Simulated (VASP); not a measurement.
# TlCl: band edges, masses and strain, part 5 of 8

Aim: the gap of TlCl, the masses at its band edges and their response to strain. The start is a computed cell from the Materials Project.

VASP 6.6.1, plane waves and PAW; the level of theory is named at each step.

So far, least gap on mesh and path (eV): step 3 (bands on a dense mesh, LDA) 2.14; step 5 (bands with spin-orbit coupling, LDA, spin-orbit coupling) 1.99.

**7. Dielectric tensor, Born charges and zone-centre modes (continued)**

Level of this step: LDA; plane waves and PAW (Tl_d, Cl) (VASP).

Transverse limit, no LO-TO splitting. The modes at Γ (shares of kinetic energy by element, %):

| mode | frequency (cm⁻¹) | symmetry | IR | Tl % | Cl % |
| --- | --- | --- | --- | --- | --- |
| 1 | -1.4 | acoustic | 9.7e-5 | 83 | 17 |
| 2 | -1.4 | acoustic | 9.7e-5 | 83 | 17 |
| 3 | -1.4 | acoustic | 9.7e-5 | 83 | 17 |
| 4 | 47.8 | T1u | 0.11 | 17 | 83 |
| 5 | 47.8 | T1u | 0.11 | 17 | 83 |
| 6 | 47.8 | T1u | 0.11 | 17 | 83 |

Displacements in mode 4 (47.8 cm⁻¹), the largest set to 1:
```
Tl1  0.00  0.00 -0.19
Cl2  0.00  0.00  1.00
```

**8. Bands on the mesh of the strain series**

The unstrained gap is taken on the mesh of the strained cells, so that mesh errors cancel.

Contents of INCAR:

```
SYSTEM = TlCl
PREC = Accurate
ENCUT = 400
EDIFF = 1E-06
NELM = 100
ISMEAR = 0
SIGMA = 0.02
LREAL = .FALSE.
ALGO = Normal
GGA = CA
NBANDS = 22
LORBIT = 11
LWAVE = .FALSE.
LCHARG = .FALSE.
KPAR = 4
ISIF = 2
```

Contents of POSCAR:

```
TlCl
1.0
    0.0000000000      3.2195510000      3.2195510000
    3.2195510000      0.0000000000      3.2195510000
    3.2195510000      3.2195510000      0.0000000000
Tl Cl
1 1
Direct
    0.0000000000      0.0000000000      0.0000000000
    0.5000000000      0.5000000000      0.5000000000
```

Contents of KPOINTS:

```
Automatic mesh
0
Gamma
8 8 8
0 0 0
```

Contents of KPOINTS_OPT:

```
Line mode
16
Line-mode
Reciprocal
  0.00000000   0.00000000   0.00000000 GAMMA
  0.50000000   0.00000000   0.50000000 X

  0.50000000   0.00000000   0.50000000 X
  0.50000000   0.25000000   0.75000000 W

  0.50000000   0.25000000   0.75000000 W
  0.37500000   0.37500000   0.75000000 K

  0.37500000   0.37500000   0.75000000 K
  0.00000000   0.00000000   0.00000000 GAMMA

  0.00000000   0.00000000   0.00000000 GAMMA
  0.50000000   0.50000000   0.50000000 L

  0.50000000   0.50000000   0.50000000 L
  0.62500000   0.25000000   0.62500000 U

  0.62500000   0.25000000   0.62500000 U
  0.50000000   0.25000000   0.75000000 W

  0.50000000   0.25000000   0.75000000 W
  0.50000000   0.50000000   0.50000000 L

  0.50000000   0.50000000   0.50000000 L
  0.37500000   0.37500000   0.75000000 K

  0.62500000   0.25000000   0.62500000 U
  0.50000000   0.00000000   0.50000000 X
```

The projector-augmented-wave data sets are Tl_d and Cl (LDA family, release 64).

Command:

```
$ mpirun -np 4 vasp_std
```

The program printed:

```text
[... set-up lines as in an earlier step ...]
 entering main loop
       N       E                     dE             d eps       ncg     rms          rms(c)
DAV:   1     0.882118466666E+02    0.88212E+02   -0.80613E+03  1316   0.630E+02
DAV:   2    -0.370777239615E+01   -0.91920E+02   -0.88915E+02  1524   0.177E+02
DAV:   3    -0.721410674627E+01   -0.35063E+01   -0.34912E+01  1566   0.295E+01
DAV:   4    -0.724213041792E+01   -0.28024E-01   -0.28021E-01  1494   0.307E+00
DAV:   5    -0.724255696305E+01   -0.42655E-03   -0.42654E-03  1598   0.368E-01    0.326E+00
DAV:   6    -0.691712714965E+01    0.32543E+00   -0.52555E-01  1440   0.306E+00    0.197E+00
DAV:   7    -0.689827797947E+01    0.18849E-01   -0.96319E-02  1510   0.107E+00    0.122E+00
DAV:   8    -0.689549258246E+01    0.27854E-02   -0.21868E-02  1480   0.715E-01    0.442E-01
DAV:   9    -0.689433120211E+01    0.11614E-02   -0.18539E-03  1474   0.179E-01    0.218E-01
DAV:  10    -0.689426566102E+01    0.65541E-04   -0.60932E-04  1494   0.977E-02    0.148E-02
DAV:  11    -0.689426624095E+01   -0.57993E-06   -0.33633E-05  1568   0.228E-02    0.261E-02
DAV:  12    -0.689426609697E+01    0.14399E-06   -0.21762E-06  1460   0.672E-03
   1 F= -.68942661E+01 E0= -.68942661E+01  d E =-.124766E-28
 Start KPOINTS_OPT (optional k-point list driver)
k-point batch [1-29\160]
       N       E                     dE             ncg
DAV:   1    -0.821201021940E+03   -0.12994E+05     1332
DAV:   2    -0.335090805809E+04   -0.25297E+04     1554
DAV:   3    -0.344730927624E+04   -0.96401E+02     1588
DAV:   4    -0.344809869525E+04   -0.78942E+00     1452
DAV:   5    -0.344811078606E+04   -0.12091E-01     1614
DAV:   6    -0.344811103425E+04   -0.24819E-03     1532
DAV:   7    -0.344811104035E+04   -0.61032E-05     1646
DAV:   8    -0.344811104049E+04   -0.13808E-06     1040
[...]
k-point batch [146-160\160]
       N       E                     dE             ncg
DAV:   1     0.714600605709E+04   -0.91353E+04      692
DAV:   2     0.581502215688E+04   -0.13310E+04      796
DAV:   3     0.576631142354E+04   -0.48711E+02      830
DAV:   4     0.576593004065E+04   -0.38138E+00      726
DAV:   5     0.576592422543E+04   -0.58152E-02      926
DAV:   6     0.576592412074E+04   -0.10469E-03      780
DAV:   7     0.576592411800E+04   -0.27421E-05      928
DAV:   8     0.576592411793E+04   -0.65782E-07      492
```

Elapsed: 22 s, on 4 MPI ranks of Intel Xeon 6975P-C (Granite Rapids), shared host; peak memory 0.7 GiB; 80 s of CPU time.

Parts of OUTCAR (step 8):

```text
   k-points           NKPTS =     29   k-points in BZ     NKDIM =     29   number of bands    NBANDS=     22

   NELECT =      20.0000    total number of electrons

 E-fermi :   1.4899

 k-point     1 :       0.0000    0.0000    0.0000
  band No.  band energies     occupation
    ...
      6      -8.4119      2.00000
      7      -2.8004      2.00000
      8      -0.4933      2.00000
      9      -0.4933      2.00000
     10      -0.4933      2.00000
     11       8.0752      0.00000
     12       8.0752      0.00000
     13       8.0752      0.00000
     14      10.0625      0.00000
     15      10.0625      0.00000
    ...

  Total       -1.0716690     -1.0716690     -1.0716690      0.0000000      0.0000000      0.0000000
  in kB      -25.7249962    -25.7249962    -25.7249962      0.0000000      0.0000000      0.0000000
  external PRESSURE =     -25.7249962 kB  Pullay stress =       0.0000000 kB

 POSITION                                       TOTAL-FORCE (eV/Angst)
 -----------------------------------------------------------------------------------
      0.00000      0.00000      0.00000         0.000000      0.000000     -0.000000
      3.21955      3.21955      3.21955        -0.000000     -0.000000      0.000000
 -----------------------------------------------------------------------------------
    total drift:                                0.000000      0.000000      0.000000

  FREE ENERGIE OF THE ION-ELECTRON SYSTEM (eV)
  ---------------------------------------------------
  free  energy   TOTEN  =        -6.8942660970 eV

  energy  without entropy=       -6.8942660970  energy(sigma->0) =       -6.89426610

[... 8 parts as in an earlier step ...]

[... 8 further parts left out ...]
```

Numbers from this step:

* electronic steps: 12
* bands: 22
* irreducible k points: 29
* free energy (TOTEN): -6.894 eV
* Fermi energy: 1.490 eV
* pressure: -2.572 GPa
* least gap on mesh and path: 2.143 eV
* least direct gap on mesh and path: 2.143 eV

Electronic bands along the path, in eV, zero at the valence-band top; v1 is the highest filled band, c1 the lowest empty one:

| point | v4 | v3 | v2 | v1 | c1 | c2 | c3 | c4 |
| --- | --- | --- | --- | --- | --- | --- | --- | --- |
| Γ | -4.14 | -1.83 | -1.83 | -1.83 | 6.74 | 6.74 | 6.74 | 8.72 |
| 0.53 of the way | -4.50 | -2.08 | -2.08 | -1.15 | 3.78 | 6.00 | 6.00 | 6.87 |
| X | -3.63 | -3.12 | -2.31 | -2.31 | 4.80 | 6.05 | 6.05 | 6.21 |
| 0.47 of the way | -3.98 | -3.02 | -2.42 | -1.66 | 4.79 | 5.18 | 5.26 | 7.50 |
| W | -4.24 | -2.72 | -2.72 | -0.93 | 4.19 | 4.84 | 4.84 | 9.58 |
| 0.53 of the way | -4.29 | -2.85 | -2.36 | -1.13 | 4.17 | 4.78 | 5.14 | 8.46 |
| K | -4.32 | -2.89 | -2.07 | -1.37 | 4.16 | 4.77 | 5.40 | 7.96 |
| 0.47 of the way | -4.76 | -2.19 | -1.64 | -0.59 | 3.29 | 4.95 | 5.21 | 9.50 |
| Γ | -4.14 | -1.83 | -1.83 | -1.83 | 6.74 | 6.74 | 6.74 | 8.72 |
| 0.47 of the way | -4.66 | -1.76 | -1.76 | -1.05 | 4.13 | 5.52 | 5.52 | 8.36 |
| L | -5.11 | -1.66 | -1.66 | 0.00 | 2.14 | 4.58 | 4.58 | 9.07 |
| 0.47 of the way | -4.90 | -2.14 | -1.79 | -0.51 | 2.81 | 4.73 | 4.83 | 9.27 |
| U | -4.32 | -2.89 | -2.07 | -1.37 | 4.16 | 4.77 | 5.40 | 7.96 |
| 0.53 of the way | -4.28 | -2.84 | -2.42 | -1.08 | 4.18 | 4.79 | 5.08 | 8.59 |
| W | -4.24 | -2.72 | -2.72 | -0.93 | 4.19 | 4.84 | 4.84 | 9.58 |
| 0.53 of the way | -4.83 | -2.20 | -1.93 | -0.58 | 2.98 | 4.76 | 4.87 | 9.52 |
| L | -5.11 | -1.66 | -1.66 | 0.00 | 2.14 | 4.58 | 4.58 | 9.07 |
| 0.47 of the way | -4.90 | -2.14 | -1.79 | -0.51 | 2.81 | 4.73 | 4.83 | 9.27 |
| K | -4.32 | -2.89 | -2.07 | -1.37 | 4.16 | 4.77 | 5.40 | 7.96 |
| jump to U | -4.32 | -2.89 | -2.07 | -1.37 | 4.16 | 4.77 | 5.40 | 7.96 |
| 0.47 of the way | -3.92 | -3.05 | -2.23 | -1.95 | 4.79 | 5.11 | 5.82 | 7.04 |
| X | -3.63 | -3.12 | -2.31 | -2.31 | 4.80 | 6.05 | 6.05 | 6.21 |

Of the projections kept (Tl, Cl), the largest for each band there; the rest of the weight can lie on other orbitals:

| point | v4 | v3 | v2 | v1 | c1 | c2 | c3 | c4 |
| --- | --- | --- | --- | --- | --- | --- | --- | --- |
| Γ | Tl 0.88 | Cl 0.98 | Cl 0.98 | Cl 0.98 | Tl 0.91 | Tl 0.91 | Tl 0.91 | Tl 1.00 |
| X | Tl 0.99 | Cl 0.89 | Cl 0.94 | Cl 0.94 | Cl 0.60 | Tl 0.69 | Tl 0.69 | Tl 1.00 |
| W | Tl 0.82 | Cl 0.91 | Cl 0.91 | Cl 0.74 | Tl 0.92 | Cl 0.52 | Cl 0.52 | Tl 0.92 |
| K | Tl 0.79 | Cl 0.90 | Cl 0.95 | Cl 0.66 | Tl 0.64 | Cl 0.56 | Tl 0.78 | Tl 0.92 |
| Γ | Tl 0.88 | Cl 0.98 | Cl 0.98 | Cl 0.98 | Tl 0.91 | Tl 0.91 | Tl 0.91 | Tl 1.00 |
| L | Tl 0.73 | Cl 0.96 | Cl 0.96 | Cl 0.63 | Tl 0.81 | Tl 1.00 | Tl 1.00 | Tl 0.54 |

The electronic bands as a text plot (rows in eV, shown from -5.1 to 8.1 only):

```
    7.9 | ++            +                      +             +
    7.3 |   +      +                                          +
    6.8 |+   ++   +              +++                           +
    6.2 | ++++++++              +  ++                           +
    5.7 | +       +           +++   ++         +              +++
    5.1 |  +       ++++++++++++       ++    +++ ++++++     +++ +
    4.6 |       +++++++++++ +  +     +  ++++++++++  +++++++++++++
    4.0 |   ++++     +++++    +       +       ++++++         +
    3.4 |                 +  +               +      +       +
    2.9 |                  ++          +    +        +     +
    2.3 |                               ++++          +++++
    1.8 |
    1.2 |
    0.7 |
    0.1 |                                **             **
   -0.4 |                  ***         **  **        ***  **
   -1.0 |   **       *** **   **     **      ** *****       *
   -1.5 |***  *    **   *  ******* **********  *      *****  **
   -2.1 |**********     ***  ********      ******   ***   *******
   -2.6 |       *  **********                ********       **
   -3.2 |        ****                                         ***
   -3.7 |       ****                                           **
   -4.3 |*******    ******     *******        ******         **
   -4.8 |                 *****       ********      *********
         Γ       X    W  K        Γ      L     U  W     L   K|U X
```

On this path the gap is direct, 2.14 eV, with the valence top at L and the conduction bottom at L.

**9. Strained cell, atoms relaxed, strain hydrostatic -0.5 %**

Strain can move atoms inside the cell where symmetry leaves them free, so a relaxation comes before the gap is read.

INCAR: that of step 8 with these lines changed.

```diff
@@ -10,3 +10,3 @@
 GGA = CA
-NBANDS = 22
+NBANDS = 16
 LORBIT = 11
@@ -15,2 +15,5 @@
 KPAR = 4
+IBRION = 2
+NSW = 30
 ISIF = 2
+EDIFFG = -0.003
```

Contents of POSCAR:

```
TlCl
1.0
    0.0000000000      3.2034532450      3.2034532450
    3.2034532450      0.0000000000      3.2034532450
    3.2034532450      3.2034532450      0.0000000000
Tl Cl
1 1
Direct
    0.0000000000      0.0000000000      0.0000000000
    0.5000000000      0.5000000000      0.5000000000
```

KPOINTS is that of step 8.

Command:

```
$ mpirun -np 4 vasp_std
```

The program printed:

```text
[... set-up lines as in an earlier step ...]
 entering main loop
       N       E                     dE             d eps       ncg     rms          rms(c)
DAV:   1     0.812743871738E+02    0.81274E+02   -0.84895E+03   968   0.865E+02
DAV:   2    -0.418485017855E+01   -0.85459E+02   -0.83808E+02  1184   0.202E+02
DAV:   3    -0.722363264766E+01   -0.30388E+01   -0.30349E+01  1128   0.357E+01
DAV:   4    -0.724557103825E+01   -0.21938E-01   -0.21937E-01  1280   0.355E+00
DAV:   5    -0.724591949126E+01   -0.34845E-03   -0.34845E-03  1176   0.405E-01    0.336E+00
DAV:   6    -0.693077396477E+01    0.31515E+00   -0.73213E-01  1104   0.417E+00    0.212E+00
DAV:   7    -0.691230755376E+01    0.18466E-01   -0.10574E-01  1136   0.142E+00    0.117E+00
DAV:   8    -0.690939072849E+01    0.29168E-02   -0.16220E-02  1112   0.837E-01    0.226E-01
DAV:   9    -0.690887253029E+01    0.51820E-03   -0.26658E-03  1144   0.252E-01    0.866E-02
DAV:  10    -0.690897964408E+01   -0.10711E-03   -0.26603E-04  1176   0.853E-02    0.243E-02
DAV:  11    -0.690896086255E+01    0.18782E-04   -0.13924E-04  1088   0.536E-02    0.113E-02
DAV:  12    -0.690896078024E+01    0.82304E-07   -0.92949E-06  1160   0.180E-02
   1 F= -.69089608E+01 E0= -.69089608E+01  d E =-.690896E+01
 curvature:   0.00 expect dE= 0.000E+00 dE for cont linesearch  0.000E+00
 trial: gam= 0.00000 g(F)=  0.214E-60 g(S)=  0.000E+00 ort = 0.000E+00 (trialstep = 0.100E+01)
 search vector abs. value=  0.100E-09
 reached required accuracy - stopping structural energy minimisation
```

Run time: 5.6 s. Hardware: 4 MPI ranks; peak memory 0.59 GiB.

From OUTCAR (step 9):

```text
   ENCUT  =  400.0 eV  29.40 Ry    5.42 a.u.   7.39  7.39  7.39*2*pi/ulx,y,z

   NELECT =      20.0000    total number of electrons

 E-fermi :   1.6465

 k-point     1 :       0.0000    0.0000    0.0000
  band No.  band energies     occupation
    ...
      6      -8.2827      2.00000
      7      -2.6761      2.00000
      8      -0.4129      2.00000
      9      -0.4129      2.00000
     10      -0.4129      2.00000
     11       8.2668      0.00000
     12       8.2668      0.00000
     13       8.2668      0.00000
     14      10.1920      0.00000
     15      10.1920      0.00000
    ...

  Total       -0.9536678     -0.9536678     -0.9536678     -0.0000000     -0.0000000      0.0000000
  in kB      -23.2392719    -23.2392719    -23.2392719     -0.0000000     -0.0000000      0.0000000
  external PRESSURE =     -23.2392719 kB  Pullay stress =       0.0000000 kB

 POSITION                                       TOTAL-FORCE (eV/Angst)
 -----------------------------------------------------------------------------------
      0.00000      0.00000      0.00000         0.000000      0.000000     -0.000000
      3.20345      3.20345      3.20345        -0.000000     -0.000000      0.000000
 -----------------------------------------------------------------------------------
    total drift:                                0.000000      0.000000      0.000000

  FREE ENERGIE OF THE ION-ELECTRON SYSTEM (eV)
  ---------------------------------------------------
  free  energy   TOTEN  =        -6.9089607802 eV

  energy  without entropy=       -6.9089607802  energy(sigma->0) =       -6.90896078

[... 5 parts as in an earlier step ...]

[... 12 further parts left out ...]
```

CONTCAR:

```
TlCl
   1.00000000000000
     0.0000000000000000    3.2034532449999999    3.2034532449999999
     3.2034532449999999    0.0000000000000000    3.2034532449999999
     3.2034532449999999    3.2034532449999999    0.0000000000000000
  Tl              Cl
     1     1
Direct
     0.0000000000000000    0.0000000000000000    0.0000000000000000
     0.5000000000000000    0.5000000000000000    0.5000000000000000
```

The forces vanish from the start, and no atom moves.

Numbers from this step:

| Property | Result |
| --- | --- |
| bands | 16 |
| free energy (TOTEN) | -6.909 eV |
| Fermi energy | 1.647 eV |
| pressure | -2.324 GPa |
| gap on the k-mesh | 2.091 eV |
| least direct gap on the k-mesh | 2.091 eV |

[end of part 5 of 8]

[Lines on the potential files, build, host, timing and source positions are cut from VASP's logs without a mark.]

[Logs are printed without paths, hosts, clocks, repeated set-up lines and the standing remarks that a program may print on its own settings, such as how far it seeks lower states.]

[Hosts, paths, dates, database ids (printed as entryN), source tags and the programs' standing remarks are cut or masked in the printed files.]

[In band tables of VASP the shares of atoms and orbitals are scaled to a sum of 1 inside the atoms' spheres.]
